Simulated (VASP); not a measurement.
# The defect Ni_Mg in MgH2 (P4_2/mnm), part 6 of 11

How easily does the defect Ni_Mg form in MgH2 (P4_2/mnm)? The host is relaxed first, then a supercell is run with and without the defect. The start is a computed cell from the Materials Project.

VASP 6.6.1, plane waves and PAW; the level of theory is named at each step.

So far. Step 6 (Reference Ni): The run ended after 3 ionic steps, 0.018 eV below its first step, once forces and stress met EDIFFG = -0.02. Step 6 (Reference Ni): Energy at zero smearing: -6.14838 eV.

## (7) Relaxing the atoms

This step: PBEsol; plane waves and PAW (H) (VASP 6.6.1).

System of this step: H2. The cell holds 2 atoms: 2 H. Its edges and angles: a = 11.000 Å, b = 11.500 Å, c = 13.000 Å, α = 90.0°, β = 90.0°, γ = 90.0°. Vacuum lies along a, b and c.

H is not exchanged here; its energy serves the host's formation enthalpy.

Input file INCAR:

```
SYSTEM = H
PREC = Normal
ENCUT = 300
EDIFF = 1E-05
NELM = 120
ISMEAR = 0
SIGMA = 0.01
LREAL = Auto
ALGO = Fast
GGA = PS
NBANDS = 7
LORBIT = 11
LWAVE = .FALSE.
LCHARG = .FALSE.
IBRION = 2
NSW = 20
ISIF = 2
EDIFFG = -0.03
POTIM = 0.4
MAXMIX = 40
ISYM = 0
```

Input file POSCAR:

```
H
1.0
   11.0000000000      0.0000000000      0.0000000000
    0.0000000000     11.5000000000      0.0000000000
    0.0000000000      0.0000000000     13.0000000000
H
2
Direct
    0.5000000000      0.5000000000      0.4715384600
    0.5000000000      0.5000000000      0.5284615400
```

Input file KPOINTS:

```
Automatic mesh
0
Gamma
1 1 1
0 0 0
```

PAW data sets: H (PBE family, release 64).

The run is started by

```
export OMP_NUM_THREADS=5
mpirun -np 1 vasp_gam
```

Output:

```text
[banner, memory and clock lines left out]
running    1 mpi-ranks, on    1 nodes
 distrk:  each k-point on    1 cores,    1 groups
 distr:  one band on    1 cores,    1 groups
 Offloading initialized ...    1 GPUs detected
 POSCAR found type information on POSCAR H
 POSCAR found :  1 types and       2 ions
 [... a notice as in an earlier step ...]

 [... a notice as in an earlier step ...]

 LDA part: xc-table for (Slater+PW92), standard interpolation
 POSCAR, INCAR and KPOINTS ok, starting setup
 FFT: planning ... GRIDC
 FFT: planning ... GRID_SOFT
 FFT: planning ... GRID
 WAVECAR not read
 entering main loop
       N       E                     dE             d eps       ncg     rms          rms(c)
DAV:   1    -0.323789669921E+01   -0.32379E+01   -0.47866E+02    21   0.976E+01
DAV:   2    -0.710451178874E+01   -0.38666E+01   -0.38666E+01    21   0.258E+01
DAV:   3    -0.711108167806E+01   -0.65699E-02   -0.65699E-02    21   0.151E+00
DAV:   4    -0.711108417213E+01   -0.24941E-05   -0.24941E-05    14   0.289E-02
DAV:   5    -0.711108418883E+01   -0.16693E-07   -0.16693E-07    28   0.262E-03    0.442E+00
RMM:   6    -0.668922461802E+01    0.42186E+00   -0.15470E-01    14   0.148E+00    0.246E+00
RMM:   7    -0.646380385874E+01    0.22542E+00   -0.41347E-01    14   0.255E+00    0.325E-01
RMM:   8    -0.646823132296E+01   -0.44275E-02   -0.90566E-03    14   0.473E-01    0.305E-01
RMM:   9    -0.646431252100E+01    0.39188E-02   -0.54283E-03    14   0.320E-01    0.594E-02
RMM:  10    -0.646727130470E+01   -0.29588E-02   -0.30198E-03    14   0.210E-01    0.570E-02
RMM:  11    -0.646748573651E+01   -0.21443E-03   -0.14487E-04    14   0.603E-02    0.334E-02
RMM:  12    -0.646892792183E+01   -0.14422E-02   -0.38282E-04    14   0.699E-02    0.249E-02
RMM:  13    -0.646905348856E+01   -0.12557E-03   -0.17553E-05    14   0.159E-02    0.322E-03
RMM:  14    -0.646927146270E+01   -0.21797E-03   -0.16500E-05    14   0.149E-02    0.716E-03
RMM:  15    -0.646928965392E+01   -0.18191E-04   -0.16535E-06    13   0.466E-03    0.929E-04
RMM:  16    -0.646932875806E+01   -0.39104E-04   -0.10392E-06    13   0.405E-03    0.161E-03
RMM:  17    -0.646933378232E+01   -0.50243E-05    0.00000E+00    12   0.118E-03
   1 F= -.64693338E+01 E0= -.64693338E+01  d E =-.646933E+01
 curvature:   0.00 expect dE= 0.000E+00 dE for cont linesearch  0.000E+00
 trial: gam= 0.00000 g(F)=  0.339E-01 g(S)=  0.000E+00 ort = 0.000E+00 (trialstep = 0.100E+01)
 search vector abs. value=  0.339E-01
 bond charge predicted
       N       E                     dE             d eps       ncg     rms          rms(c)
DAV:   1    -0.646385332577E+01    0.54754E-02   -0.74797E-01    14   0.456E+00    0.405E-01
RMM:   2    -0.645981765853E+01    0.40357E-02   -0.36236E-03    14   0.253E-01    0.171E-01
RMM:   3    -0.646014567449E+01   -0.32802E-03   -0.28528E-03    14   0.193E-01    0.226E-02
RMM:   4    -0.646029231232E+01   -0.14664E-03   -0.12761E-04    14   0.586E-02    0.593E-03
RMM:   5    -0.646036901597E+01   -0.76704E-04   -0.11891E-05    14   0.195E-02    0.110E-03
RMM:   6    -0.646040232519E+01   -0.33309E-04   -0.27668E-06    13   0.770E-03    0.184E-03
RMM:   7    -0.646042280814E+01   -0.20483E-04   -0.26256E-06    13   0.634E-03    0.334E-03
RMM:   8    -0.646042851068E+01   -0.57025E-05   -0.72565E-07    13   0.281E-03
   2 F= -.64604285E+01 E0= -.64604285E+01  d E =0.890527E-02
 trial-energy change:    0.008905  1 .order    0.006620   -0.033895    0.047135
 step:   0.3785(harm=  0.4183)  dis= 0.00968  next Energy=    -6.475625 (dE=-0.629E-02)
 bond charge predicted
       N       E                     dE             d eps       ncg     rms          rms(c)
DAV:   1    -0.647686040809E+01   -0.16438E-01   -0.28241E-01    14   0.276E+00    0.244E-01
RMM:   2    -0.647557733799E+01    0.12831E-02   -0.35176E-03    14   0.217E-01    0.499E-03
RMM:   3    -0.647560729590E+01   -0.29958E-04   -0.13759E-04    14   0.547E-02    0.689E-03
RMM:   4    -0.647561256152E+01   -0.52656E-05   -0.10172E-05    14   0.162E-02
   3 F= -.64756126E+01 E0= -.64756126E+01  d E =-.627878E-02
 curvature:  -0.21 expect dE=-0.118E-06 dE for cont linesearch -0.118E-06
 trial: gam= 0.00000 g(F)=  0.566E-06 g(S)=  0.000E+00 ort =-0.139E-03 (trialstep = 0.876E+00)
 search vector abs. value=  0.567E-06
 reached required accuracy - stopping structural energy minimisation
```

It took 5.6 s on 1 × NVIDIA H100 80GB HBM3, 81559 MiB with 1 MPI rank of AMD EPYC 7R13 (Zen 3), card shared with another run, shared host; peak memory 1.7 GiB.

From OUTCAR (step 7):

```text
   k-points           NKPTS =      1   k-points in BZ     NKDIM =      1   number of bands    NBANDS=      7

   ENCUT  =  300.0 eV  22.05 Ry    4.70 a.u.  15.53 16.24 18.36*2*pi/ulx,y,z

   NELECT =       2.0000    total number of electrons

 E-fermi : -10.0291

 k-point     1 :       0.0000    0.0000    0.0000
  band No.  band energies     occupation
      1     -10.0949      2.00000
      2      -0.1262      0.00000
      3       0.2767      0.00000
      4       0.7812      0.00000
      5       0.7930      0.00000
      6       0.8674      0.00000
    ...

  Total       -0.3178254     -0.3198344     -0.3480459      0.0000000      0.0000000      0.0000000
  in kB       -0.3096459     -0.3116032     -0.3390886      0.0000000      0.0000000      0.0000000
  external PRESSURE =      -0.3201126 kB  Pullay stress =       0.0000000 kB

 POSITION                                       TOTAL-FORCE (eV/Angst)
 -----------------------------------------------------------------------------------
      5.50000      5.75000      6.12032        -0.000000     -0.000000      0.002709
      5.50000      5.75000      6.87968         0.000000      0.000000     -0.002709
 -----------------------------------------------------------------------------------
    total drift:                                0.000000      0.000000     -0.000002

  FREE ENERGIE OF THE ION-ELECTRON SYSTEM (eV)
  ---------------------------------------------------
  free  energy   TOTEN  =        -6.4756125615 eV

  energy  without entropy=       -6.4756125615  energy(sigma->0) =       -6.47561256

[... 1 part as in an earlier step ...]

[... 7 further parts left out ...]
```

Relaxation path:

| step | energy less that of the first step (eV) | largest force (eV/Å) |
| --- | --- | --- |
| 1 | 0.0000 | 0.6627 |
| 2 | 0.0089 | 0.9215 |
| 3 | -0.0063 | 0.0027 |

Final coordinates:

```xyz
2
Lattice="11.0000 0.0000 0.0000 0.0000 11.5000 0.0000 0.0000 0.0000 13.0000" Properties=species:S:1:pos:R:3
H     5.5000    5.7500    6.1203
H     5.5000    5.7500    6.8797
```

This step gave:

```yaml
electronic_cycles: 29
electrons: 2
free_energy_toten: -6.476 eV
gap_between_the_highest_filled_and_lowest_empty_level: 9.969 eV
```

The run ended after 3 ionic steps, 0.006 eV below its first step, once the forces on the free atoms met EDIFFG = -0.03.

Energy at zero smearing: -6.47561 eV.

## (8) The defect cell, charge 0

This step: PBEsol, spin-polarised, with small moments to start from; plane waves and PAW (Mg, H, Ni) (VASP 6.6.1).

System of this step: Mg23NiH48 (Ni_Mg). The cell holds 72 atoms: 23 Mg, 48 H and 1 Ni. Its edges and angles: a = 8.909 Å, b = 8.909 Å, c = 8.959 Å, α = 90.0°, β = 90.0°, γ = 90.0°. It derives from MgH2 (MgH2 (P4_2/mnm)). Nearest the centre at fractional (0.500, 0.500, 0.667): Ni72 at 0.06 Å, H32 at 1.87 Å, H59 at 1.89 Å, H55 at 1.93 Å, H41 at 1.96 Å, H70 at 1.97 Å, H45 at 1.98 Å, Mg20 at 2.94 Å.

Atoms within 3.3 Å of the defect's centre start slightly displaced, with symmetry off, so that a distortion can develop. The atoms relax at the host's fixed cell.

Input file INCAR:

```
SYSTEM = Mg23NiH48
PREC = Normal
ENCUT = 300
EDIFF = 1E-05
NELM = 120
ISMEAR = 0
SIGMA = 0.05
LREAL = Auto
ALGO = Fast
GGA = PS
ISPIN = 2
MAGMOM = 0 0 0 0 0 0 0 0 0 0 0 0 0 0 0 0 0 0 0 0 0 0 0 0 0 0 0 0 0 0 0 0.6 0 0 0 0 0 0 0 0 0 0 0 0 0 0 0 0 0 0 0 0 0 0 0.6 0 0 0 0.6 0 0 0 0 0 0 0 0 0 0 0 0 0.6
LMAXMIX = 4
LORBIT = 11
LWAVE = True
LCHARG = .TRUE.
IBRION = 2
NSW = 50
ISIF = 2
EDIFFG = -0.03
POTIM = 0.4
MAXMIX = 40
ISYM = 0
```

Input file POSCAR:

```
Mg23NiH48
1.0
    8.9088100696      0.0000000000      0.0000000000
    0.0000000000      8.9088100696      0.0000000000
    0.0000000000      0.0000000000      8.9593013421
Mg H Ni
23 48 1
Direct
    0.2500000000      0.2500000000      0.1666666700
    0.0000000000      0.0000000000      0.0000000000
    0.2500000000      0.2500000000      0.5000000000
    0.0000000000      0.0000000000      0.3333333300
    0.2500000000      0.2500000000      0.8333333300
    0.0000000000      0.0000000000      0.6666666700
    0.2500000000      0.7500000000      0.1666666700
    0.0000000000      0.5000000000      0.0000000000
    0.2500000000      0.7500000000      0.5000000000
    0.0000000000      0.5000000000      0.3333333300
    0.2500000000      0.7500000000      0.8333333300
    0.0000000000      0.5000000000      0.6666666700
    0.7500000000      0.2500000000      0.1666666700
    0.5000000000      0.0000000000      0.0000000000
    0.7500000000      0.2500000000      0.5000000000
    0.5000000000      0.0000000000      0.3333333300
    0.7500000000      0.2500000000      0.8333333300
    0.5000000000      0.0000000000      0.6666666700
    0.7500000000      0.7500000000      0.1666666700
    0.4998323000      0.5002916900      0.9950205700
    0.7500000000      0.7500000000      0.5000000000
    0.4993254000      0.4985288700      0.3350740100
    0.7500000000      0.7500000000      0.8333333300
    0.3478120300      0.3478120300      0.0000000000
    0.4021879700      0.0978120300      0.1666666700
    0.1521879700      0.1521879700      0.0000000000
    0.0978120300      0.4021879700      0.1666666700
    0.3478120300      0.3478120300      0.3333333300
    0.4021879700      0.0978120300      0.5000000000
    0.1521879700      0.1521879700      0.3333333300
    0.0978120300      0.4021879700      0.5000000000
    0.3523442000      0.3504430600      0.6675521900
    0.4021879700      0.0978120300      0.8333333300
    0.1521879700      0.1521879700      0.6666666700
    0.0978120300      0.4021879700      0.8333333300
    0.3478120300      0.8478120300      0.0000000000
    0.4021879700      0.5978120300      0.1666666700
    0.1521879700      0.6521879700      0.0000000000
    0.0978120300      0.9021879700      0.1666666700
    0.3478120300      0.8478120300      0.3333333300
    0.4000557200      0.5965406000      0.4963463200
    0.1521879700      0.6521879700      0.3333333300
    0.0978120300      0.9021879700      0.5000000000
    0.3478120300      0.8478120300      0.6666666700
    0.3974684200      0.5995047900      0.8366473600
    0.1521879700      0.6521879700      0.6666666700
    0.0978120300      0.9021879700      0.8333333300
    0.8478120300      0.3478120300      0.0000000000
    0.9021879700      0.0978120300      0.1666666700
    0.6521879700      0.1521879700      0.0000000000
    0.5978120300      0.4021879700      0.1666666700
    0.8478120300      0.3478120300      0.3333333300
    0.9021879700      0.0978120300      0.5000000000
    0.6521879700      0.1521879700      0.3333333300
    0.5992390600      0.4034380600      0.5012816500
    0.8478120300      0.3478120300      0.6666666700
    0.9021879700      0.0978120300      0.8333333300
    0.6521879700      0.1521879700      0.6666666700
    0.5897360900      0.4039156500      0.8323368800
    0.8478120300      0.8478120300      0.0000000000
    0.9021879700      0.5978120300      0.1666666700
    0.6521879700      0.6521879700      0.0000000000
    0.5978120300      0.9021879700      0.1666666700
    0.8478120300      0.8478120300      0.3333333300
    0.9021879700      0.5978120300      0.5000000000
    0.6521879700      0.6521879700      0.3333333300
    0.5978120300      0.9021879700      0.5000000000
    0.8478120300      0.8478120300      0.6666666700
    0.9021879700      0.5978120300      0.8333333300
    0.6526450400      0.6599680100      0.6640307700
    0.5978120300      0.9021879700      0.8333333300
    0.4979343400      0.4945947300      0.6691088800
```

Input file KPOINTS:

```
Automatic mesh
0
Gamma
2 2 2
0 0 0
```

The projector-augmented-wave data sets are Mg, H and Ni (PBE family, release 64).

The run is started by

```
export OMP_NUM_THREADS=5
mpirun -np 1 vasp_std
```

Output:

```text
[banner, memory and clock lines left out]
running    1 mpi-ranks, on    1 nodes
 distrk:  each k-point on    1 cores,    1 groups
 distr:  one band on    1 cores,    1 groups
 Offloading initialized ...    1 GPUs detected
 POSCAR found type information on POSCAR MgH Ni
 POSCAR found :  3 types and      72 ions
 [... a notice as in an earlier step ...]

 LDA part: xc-table for (Slater+PW92), standard interpolation
 POSCAR, INCAR and KPOINTS ok, starting setup
 FFT: planning ... GRIDC
 FFT: planning ... GRID_SOFT
 FFT: planning ... GRID
 WAVECAR not read
 entering main loop
       N       E                     dE             d eps       ncg     rms          rms(c)
DAV:   1     0.646927261331E+02    0.64693E+02   -0.25617E+04  2880   0.589E+02
DAV:   2    -0.208650285099E+03   -0.27334E+03   -0.25478E+03  3290   0.118E+02
DAV:   3    -0.228207424955E+03   -0.19557E+02   -0.19386E+02  3568   0.355E+01
DAV:   4    -0.228442883682E+03   -0.23546E+00   -0.23478E+00  3570   0.468E+00
DAV:   5    -0.228447272531E+03   -0.43888E-02   -0.43835E-02  3920   0.573E-01    0.273E+01
RMM:   6    -0.226227900961E+03    0.22194E+01   -0.85821E+01  2908   0.234E+01    0.415E+01
RMM:   7    -0.216201830631E+03    0.10026E+02   -0.20857E+01  2880   0.148E+01    0.100E+01
RMM:   8    -0.215008916346E+03    0.11929E+01   -0.89361E+00  2917   0.724E+00    0.107E+01
RMM:   9    -0.214003301443E+03    0.10056E+01   -0.26637E+00  2895   0.503E+00    0.362E+00
RMM:  10    -0.214033092864E+03   -0.29791E-01   -0.40500E-01  2880   0.156E+00    0.198E+00
RMM:  11    -0.214052915383E+03   -0.19823E-01   -0.48074E-02  2880   0.631E-01    0.105E+00
RMM:  12    -0.214053977192E+03   -0.10618E-02   -0.13718E-02  2880   0.341E-01    0.611E-01
RMM:  13    -0.214055303174E+03   -0.13260E-02   -0.41718E-03  2880   0.188E-01    0.328E-01
RMM:  14    -0.214055552328E+03   -0.24915E-03   -0.55233E-04  2885   0.722E-02    0.148E-01
RMM:  15    -0.214055536463E+03    0.15865E-04   -0.14972E-04  2899   0.379E-02    0.107E-01
RMM:  16    -0.214055545948E+03   -0.94851E-05   -0.58377E-05  2619   0.203E-02
   1 F= -.21405555E+03 E0= -.21405555E+03  d E =-.214056E+03  mag=     1.9988
 curvature:   0.00 expect dE= 0.000E+00 dE for cont linesearch  0.000E+00
 trial: gam= 0.00000 g(F)=  0.285E+00 g(S)=  0.000E+00 ort = 0.000E+00 (trialstep = 0.100E+01)
 search vector abs. value=  0.285E+00
 bond charge predicted
       N       E                     dE             d eps       ncg     rms          rms(c)
DAV:   1    -0.214324867938E+03   -0.26933E+00   -0.34994E+00  3312   0.506E+00    0.905E-01
RMM:   2    -0.214314857063E+03    0.10011E-01   -0.71120E-02  2880   0.778E-01    0.102E+00
RMM:   3    -0.214316036699E+03   -0.11796E-02   -0.10281E-02  2880   0.334E-01    0.535E-01
RMM:   4    -0.214315873117E+03    0.16358E-03   -0.32390E-03  2880   0.138E-01    0.658E-02
RMM:   5    -0.214315888868E+03   -0.15752E-04   -0.42300E-04  2881   0.609E-02    0.315E-02
RMM:   6    -0.214315895448E+03   -0.65792E-05   -0.95705E-05  2741   0.269E-02
   2 F= -.21431590E+03 E0= -.21431590E+03  d E =-.260349E+00  mag=     2.0005
[... from here on, the cycles between the ionic steps are left out ...]
   3 F= -.21478544E+03 E0= -.21478544E+03  d E =-.729896E+00  mag=     2.0005
   4 F= -.21483207E+03 E0= -.21483207E+03  d E =-.776529E+00  mag=     2.0001
   5 F= -.21497154E+03 E0= -.21497154E+03  d E =-.139461E+00  mag=     2.0006
   6 F= -.21498767E+03 E0= -.21498767E+03  d E =-.155599E+00  mag=     2.0000
   7 F= -.21503335E+03 E0= -.21503335E+03  d E =-.456727E-01  mag=     2.0000
   8 F= -.21504487E+03 E0= -.21504487E+03  d E =-.572004E-01  mag=     2.0000
   9 F= -.21505715E+03 E0= -.21505715E+03  d E =-.122757E-01  mag=     2.0000
  10 F= -.21505839E+03 E0= -.21505839E+03  d E =-.135196E-01  mag=     2.0000
  11 F= -.21506454E+03 E0= -.21506454E+03  d E =-.614783E-02  mag=     2.0001
  12 F= -.21506803E+03 E0= -.21506803E+03  d E =-.963863E-02  mag=     2.0000
  13 F= -.21507186E+03 E0= -.21507186E+03  d E =-.382989E-02  mag=     2.0001
  14 F= -.21507200E+03 E0= -.21507200E+03  d E =-.396274E-02  mag=     2.0000
 curvature:  -4.06 expect dE=-0.317E-02 dE for cont linesearch -0.613E-08
 trial: gam= 0.40607 g(F)=  0.780E-03 g(S)=  0.000E+00 ort = 0.239E-05 (trialstep = 0.352E+01)
 search vector abs. value=  0.140E-02
 bond charge predicted
       N       E                     dE             d eps       ncg     rms          rms(c)
DAV:   1    -0.215073770259E+03   -0.17786E-02   -0.27609E-01  3008   0.150E+00    0.163E-01
RMM:   2    -0.215073802820E+03   -0.32560E-04   -0.28074E-03  2880   0.173E-01    0.776E-02
RMM:   3    -0.215073820584E+03   -0.17764E-04   -0.32020E-04  2880   0.578E-02    0.469E-02
RMM:   4    -0.215073807042E+03    0.13542E-04   -0.10771E-04  2875   0.282E-02    0.258E-02
RMM:   5    -0.215073809332E+03   -0.22894E-05   -0.17906E-05  2138   0.127E-02
  15 F= -.21507381E+03 E0= -.21507381E+03  d E =-.181425E-02  mag=     2.0000
 trial-energy change:   -0.001814  1 .order   -0.001813   -0.002746   -0.000880
 step:   5.1769(harm=  5.1769)  dis= 0.00751  next Energy=  -215.074016 (dE=-0.202E-02)
 reached required accuracy - stopping structural energy minimisation
 writing wavefunctions
```

The job ended after 17 min (1 × NVIDIA H100 80GB HBM3, 81559 MiB with 1 MPI rank; peak memory 2 GiB).

(Part 6 of 11 ends here.)

[Lines on the potential files, build, host, timing and source positions are cut from VASP's logs without a mark.]

[Logs are printed without paths, hosts, clocks, repeated set-up lines and the standing remarks that a program may print on its own settings, such as how far it seeks lower states.]

[Hosts, paths, dates, database ids (printed as entryN), source tags and the programs' standing remarks are cut or masked in the printed files.]

[In band tables of VASP the shares of atoms and orbitals are scaled to a sum of 1 inside the atoms' spheres.]

[Runs that stopped without an error message from VASP are left out.]
